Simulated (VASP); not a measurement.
# CaFe2P2 (I4/mmm) in VASP: single point with PBE

Aim: the single point of CaFe2P2 with PBE.

Program: VASP 6.6.1. These are calculated values, not measurements. Logs are shortened: lines on timing, memory, paths and dates and some standing lists are left out, and cuts for length are marked.

### 1 The crystal as given

The structure is tetragonal, space group I4/mmm (No. 139). The conventional cell has a = 3.826 Å, b = 3.826 Å, c = 9.925 Å, α = 90.00°, β = 90.00°, γ = 90.00°. Ca (site symmetry 4/mmm) has 8 P at 3.04 Å and 8 Fe at 3.13 Å as nearest neighbours. Fe (site symmetry -4m2) is surrounded by 4 P at 2.20 Å. Around P (site symmetry 4mm) lie 4 Fe at 2.20 Å.

### 2 Single point, PBE

The input, INCAR:

```
SYSTEM = CaFe2P2
  PREC = Accurate
  ENCUT = 520
  EDIFF = 1E-7
  ISMEAR = 0
  SIGMA = 0.1
  LREAL = .False.
  LASPH = .True.
  NELM = 80
  ALGO = Normal
  ISIF = 2
  LWAVE = .False.
  LCHARG = .False.
  GGA = PE
  NBANDS = 26
```

The input, KPOINTS:

```
Automatic mesh
0
Gamma
  14 14 14
  0 0 0
```

The input, POSCAR:

```
CaFe2P2
1.0
   -1.9129246879      1.9129246879      4.9626198720
    1.9129246879     -1.9129246879      4.9626198720
    1.9129246879      1.9129246879     -4.9626198720
Ca Fe P
1 2 2
Direct
    0.0000000000      0.0000000000      0.0000000000
    0.7500000000      0.2500000000      0.5000000000
    0.2500000000      0.7500000000      0.5000000000
    0.3593054880      0.3593054880      0.0000000000
    0.6406945120      0.6406945120      0.0000000000
```

Potentials or basis: VASP PAW PBE potentials, release 64 (Ca_sv, Fe, P).

The run is started by

```sh
> cat potpaw_PBE.64/Ca_sv/POTCAR potpaw_PBE.64/Fe/POTCAR potpaw_PBE.64/P/POTCAR > POTCAR
> mpirun -np 1 vasp_std > vasp.out
```

OUTCAR:

```text
SYSTEM = CaFe2P2
   PREC = Accurate
   ENCUT = 520
   EDIFF = 1E-7
   ISMEAR = 0
   LREAL = .False.
   LASPH = .True.
   NELM = 80
   ISIF = 2
   GGA = PE

 ion  position               nearest neighbor table
   1  0.000  0.000  0.000-   4 3.04   5 3.04   5 3.04   5 3.04   5 3.04   4 3.04   4 3.04   4 3.04
                             2 3.13   3 3.13   2 3.13   3 3.13   2 3.13   2 3.13   3 3.13   3 3.13
   2  0.750  0.250  0.500-   4 2.20   5 2.20   4 2.20   5 2.20   3 2.71   3 2.71   3 2.71   3 2.71
                             1 3.13   1 3.13   1 3.13   1 3.13
   3  0.250  0.750  0.500-   4 2.20   5 2.20   4 2.20   5 2.20   2 2.71   2 2.71   2 2.71   2 2.71
                             1 3.13   1 3.13   1 3.13   1 3.13
   4  0.359  0.359  0.000-   2 2.20   3 2.20   3 2.20   2 2.20   5 2.79   1 3.04   1 3.04   1 3.04
                             1 3.04
   5  0.641  0.641  0.000-   3 2.20   2 2.20   2 2.20   3 2.20   4 2.79   1 3.04   1 3.04   1 3.04
                             1 3.04

  LATTYP: Found a body centered tetragonal cell.
 ALAT       =     3.8258493758
 C/A-ratio  =     2.5942578416

  Lattice vectors:

 A1 = (  -1.9129246879,   1.9129246879,   4.9626198720)
 A2 = (   1.9129246879,  -1.9129246879,   4.9626198720)
 A3 = (   1.9129246879,   1.9129246879,  -4.9626198720)

Analysis of symmetry for initial positions (statically):
=====================================================================
 Subroutine PRICEL returns:
 Original cell was already a primitive cell.

 Routine SETGRP: Setting up the symmetry group for a
 body centered tetragonal supercell.

 Subroutine GETGRP returns: Found 16 space group operations
 (whereof 16 operations were pure point group operations)
 out of a pool of 16 trial point group operations.

The static configuration has the point symmetry D_4h.

Analysis of symmetry for dynamics (positions and initial velocities):
=====================================================================
 Subroutine PRICEL returns:
 Original cell was already a primitive cell.

 Routine SETGRP: Setting up the symmetry group for a
 body centered tetragonal supercell.

 Subroutine GETGRP returns: Found 16 space group operations
 (whereof 16 operations were pure point group operations)
 out of a pool of 16 trial point group operations.

The dynamic configuration has the point symmetry D_4h.

 Subroutine INISYM returns: Found 16 space group operations
 (whereof 16 operations are pure point group operations),
 and found     1 'primitive' translations

----------------------------------------------------------------------------------------

                                     Primitive cell

  volume of cell :      72.6385

  direct lattice vectors                    reciprocal lattice vectors
    -1.912924688  1.912924688  4.962619872     0.000000000  0.261379867  0.100753234
     1.912924688 -1.912924688  4.962619872     0.261379867  0.000000000  0.100753234
     1.912924688  1.912924688 -4.962619872     0.261379867  0.261379867  0.000000000

  length of vectors
     5.652093216  5.652093216  5.652093216     0.280126130  0.280126130  0.369646952

  position of ions in fractional coordinates (direct lattice)
     0.000000000  0.000000000  0.000000000
     0.750000000  0.250000000  0.500000000
     0.250000000  0.750000000  0.500000000
     0.359305488  0.359305488  0.000000000
     0.640694512  0.640694512  0.000000000

  ion indices of the primitive-cell ions
   primitive index   ion index
                 1           1
                 2           2
                 3           3
                 4           4
                 5           5

----------------------------------------------------------------------------------------

 KPOINTS: Automatic mesh

Automatic generation of k-mesh.
 Grid dimensions read from file:
 generate k-points for:   14   14   14

 Generating k-lattice:

  Cartesian coordinates                     Fractional coordinates (reciprocal lattice)
     0.000000000  0.018669990  0.007196660     0.071428571  0.000000000  0.000000000
     0.018669990  0.000000000  0.007196660     0.000000000  0.071428571  0.000000000
     0.018669990  0.018669990  0.000000000     0.000000000  0.000000000  0.071428571

  Length of vectors
     0.020009009  0.020009009  0.026403354

  Shift w.r.t. Gamma in fractional coordinates (k-lattice)
     0.000000000  0.000000000  0.000000000

 Subroutine IBZKPT returns following result:
 ===========================================

 Found    244 irreducible k-points:

 Following reciprocal coordinates:
            Coordinates               Weight
  0.000000  0.000000  0.000000      1.000000
  0.071429 -0.000000  0.000000      8.000000
  0.142857 -0.000000  0.000000      8.000000
  0.214286 -0.000000  0.000000      8.000000
  0.285714  0.000000  0.000000      8.000000
  0.357143 -0.000000  0.000000      8.000000
[... 16 lines left out ...]
  0.214286  0.142857  0.000000     16.000000
  0.285714  0.142857  0.000000     16.000000
 [... further k-points ...]
   k-points           NKPTS =    244   k-points in BZ     NKDIM =    244   number of bands    NBANDS=     26
   number of dos      NEDOS =    301   number of ions     NIONS =      5
   total plane-waves  NPLWV =  74088
   dimension x,y,z NGX =    42 NGY =   42 NGZ =   42
   dimension x,y,z NGXF=    84 NGYF=   84 NGZF=   84
   ions per type =               1   2   2
   NGX,Y,Z   is equivalent  to a cutoff of  12.35, 12.35, 12.35 a.u.
   NGXF,Y,Z  is equivalent  to a cutoff of  24.71, 24.71, 24.71 a.u.
 SYSTEM =  CaFe2P2
   PREC   = accura    normal or accurate (medium, high low for compatibility)
   ISTART =      0    job   : 0-new  1-cont  2-samecut
   ICHARG =      2    charge: 1-file 2-atom 10-const
   ISPIN  =      1    spin polarized calculation?
   LNONCOLLINEAR =      F non collinear calculations
   LSORBIT =      F    spin-orbit coupling
   LASPH  =      T    aspherical Exc in radial PAW
   ENCUT  =  520.0 eV  38.22 Ry    6.18 a.u.  10.51 10.51 10.51*2*pi/ulx,y,z
   NELM   =     80;   NELMIN=  2; NELMDL= -5     # of ELM steps
   EDIFF  = 0.1E-06   stopping-criterion for ELM
   LREAL  =      F    real-space projection
   EDIFFG = 0.1E-05   stopping-criterion for IOM
   NSW    =      0    number of steps for IOM
   IBRION =     -1    ionic relax: 0-MD 1-quasi-New 2-CG
   NFREE  =      0    steps in history (QN), initial steepest desc. (CG)
   ISIF   =      2    stress and relaxation
   ISYM   =      2    0-nonsym 1-usesym 2-fastsym
   POTIM  = 0.5000    time-step for ionic-motion
   TEBEG  =    0.0;   TEEND  =   0.0 temperature during run
   PSTRESS=    0.0 pullay stress
   NELECT =      36.0000    total number of electrons
   NUPDOWN=      -1.0000    fix difference up-down
   EMIN   =  10.00;   EMAX   =-10.00  energy-range for DOS
   EFERMI =   0.00;   METHOD = LEGACY
   ISMEAR =     0;   SIGMA  =   0.10  broadening in eV -4-tet -1-fermi 0-gaus
   EFERMI_NEDOS =   21; number of points for ismear=-14 and -15
   IALGO  =     38    algorithm
   IMIX   =      4    mixing-type and parameters
     AMIX     =   0.40;   BMIX     =  1.00
     AMIX_MAG =   1.60;   BMIX_MAG =  1.00
  volume/ion in A,a.u.               =      14.53        98.04
  Fermi-wavevector in a.u.,A,eV,Ry     =   1.295548  2.448230 22.836616  1.678444
  Thomas-Fermi vector in A             =   2.427061
   LORBIT       =      0    0 simple, 1 ext, 2 COOP (PROOUT), +10 PAW based schemes
   GGA     = PE    functional components
   LHFCALC =     F    Hartree Fock is set to
   AEXX    =    0.0000 exact exchange contribution
   IVDW    =     0    specifies the selected vdW correction
   LEPSILON=     F    determine dielectric tensor
   LRPA    =     F    only Hartree local field effects (RPA)
 non-spin polarized calculation
 Gauss-broadening in eV      SIGMA  =   0.10
  energy-cutoff  :      520.00
  volume of cell :       72.64
 maximum number of plane-waves:      1995
   NGX = 21   NGY = 21   NGZ = 21

 number of electron      36.0000000 magnetization

 Free energy of the ion-electron system (eV)
  ---------------------------------------------------
  ext. energy  EPLUGINS =         0.00000000
  ---------------------------------------------------
  free energy    TOTEN  =       -33.47990787 eV

  energy without entropy =      -33.47048732  energy(sigma->0) =      -33.47519760

 E-fermi :   7.1122     XC(G=0): -11.4595

 val. band max:        7.1065787714   @ k =  -0.4286   0.4286   0.1429
 cond. band min:       7.1150560513   @ k =  -0.4286   0.2143  -0.0000
 fundamental gap:      0.0084772799
 Fermi energy:         7.1121741204

 k-point     1 :       0.0000    0.0000    0.0000
  band No.  band energies     occupation
      1     -33.3741      2.00000
      2     -14.4303      2.00000
      3     -14.4303      2.00000
      4     -14.4223      2.00000
      5      -5.9833      2.00000
      6      -3.1033      2.00000
[... 18 lines left out ...]
     25      11.9850      0.00000
     26      12.2286      0.00000

 k-point     2 :       0.0714   -0.0000    0.0000
  band No.  band energies     occupation
      1     -33.3737      2.00000
      2     -14.4375      2.00000
      3     -14.4295      2.00000
      4     -14.4216      2.00000
      5      -5.9355      2.00000
      6      -3.1221      2.00000
[... 18 lines left out ...]
     25      11.7989      0.00000
     26      12.3262      0.00000

 k-point     3 :       0.1429   -0.0000    0.0000
  band No.  band energies     occupation
      1     -33.3726      2.00000
      2     -14.4577      2.00000
      3     -14.4275      2.00000
      4     -14.4197      2.00000
      5      -5.7956      2.00000
      6      -3.1773      2.00000
[... 572 lines left out ...]
 k-point    23 :       0.2143    0.1429    0.0000
  band No.  band energies     occupation
      1     -33.3695      2.00000
      2     -14.4828      2.00000
      3     -14.4495      2.00000
      4     -14.4155      2.00000
      5      -5.3489      2.00000
      6      -3.4049      2.00000
[... 18 lines left out ...]
     25      11.7811      0.00000
     26      11.9323      0.00000

 k-point    24 :       0.2857    0.1429    0.0000
  band No.  band energies     occupation
      1     -33.3678      2.00000
      2     -14.5132      2.00000
      3     -14.4456      2.00000
      4     -14.4121      2.00000
      5      -5.0746      2.00000
      6      -3.5076      2.00000
[... 18 lines left out ...]
     25      11.7737      0.00000
     26      11.8743      0.00000

 [... further k-points ...]

------------------------ aborting loop because EDIFF is reached ----------------------------------------

  FORCE on cell =-STRESS in cart. coord.  units (eV):
  Direction    XX          YY          ZZ          XY          YZ          ZX
  --------------------------------------------------------------------------------------
  -------------------------------------------------------------------------------------
  Total        0.1940380      0.1940380      0.1072369      0.0000000     -0.0000000     -0.0000000
  in kB        4.2798706      4.2798706      2.3653098      0.0000000     -0.0000000     -0.0000000
  external PRESSURE =       3.6416837 kB  Pullay stress =       0.0000000 kB

 VOLUME and BASIS-vectors are now :
 -----------------------------------------------------------------------------
  energy-cutoff  :      520.00
  volume of cell :       72.64
      direct lattice vectors                 reciprocal lattice vectors
    -1.912924688  1.912924688  4.962619872     0.000000000  0.261379867  0.100753234
     1.912924688 -1.912924688  4.962619872     0.261379867  0.000000000  0.100753234
     1.912924688  1.912924688 -4.962619872     0.261379867  0.261379867  0.000000000

 POSITION                                       TOTAL-FORCE (eV/Angst)
 -----------------------------------------------------------------------------------
      0.00000      0.00000      0.00000         0.000000      0.000000      0.000000
      0.00000      1.91292      2.48131         0.000000      0.000000     -0.000000
      1.91292      0.00000      2.48131         0.000000      0.000000     -0.000000
      0.00000      0.00000      3.56619        -0.000000     -0.000000      0.027474
      0.00000      0.00000      6.35905        -0.000000     -0.000000     -0.027474
 -----------------------------------------------------------------------------------
    total drift:                               -0.000000     -0.000000      0.000000

  FREE ENERGIE OF THE ION-ELECTRON SYSTEM (eV)
  ---------------------------------------------------
  free  energy   TOTEN  =       -33.4799078735 eV

  energy  without entropy=      -33.4704873217  energy(sigma->0) =      -33.47519760
```

It took 10 min on 1 thread of Intel Xeon Platinum 8375C at 2.90GHz (Ice Lake), shared host; peak memory 0.61 GiB.

What came out:

```
Free energy            : -33.4799 eV
Pressure               : 0.4 GPa
Largest force          : 0.027 eV/Å
Band gap on the k mesh : none (metal or under the smearing width)
```

Forces on the atoms (eV/Å):
```
Ca   0.000  0.000  0.000
Fe   0.000  0.000  0.000
Fe   0.000  0.000  0.000
P    0.000  0.000  0.027
P    0.000  0.000 -0.027
```

Stress tensor (GPa, compression positive):
```
0.43 0.00 0.00
0.00 0.43 0.00
0.00 0.00 0.24
```

Spin polarisation is off, so any magnetic state and its effect on volume and gap are missing.
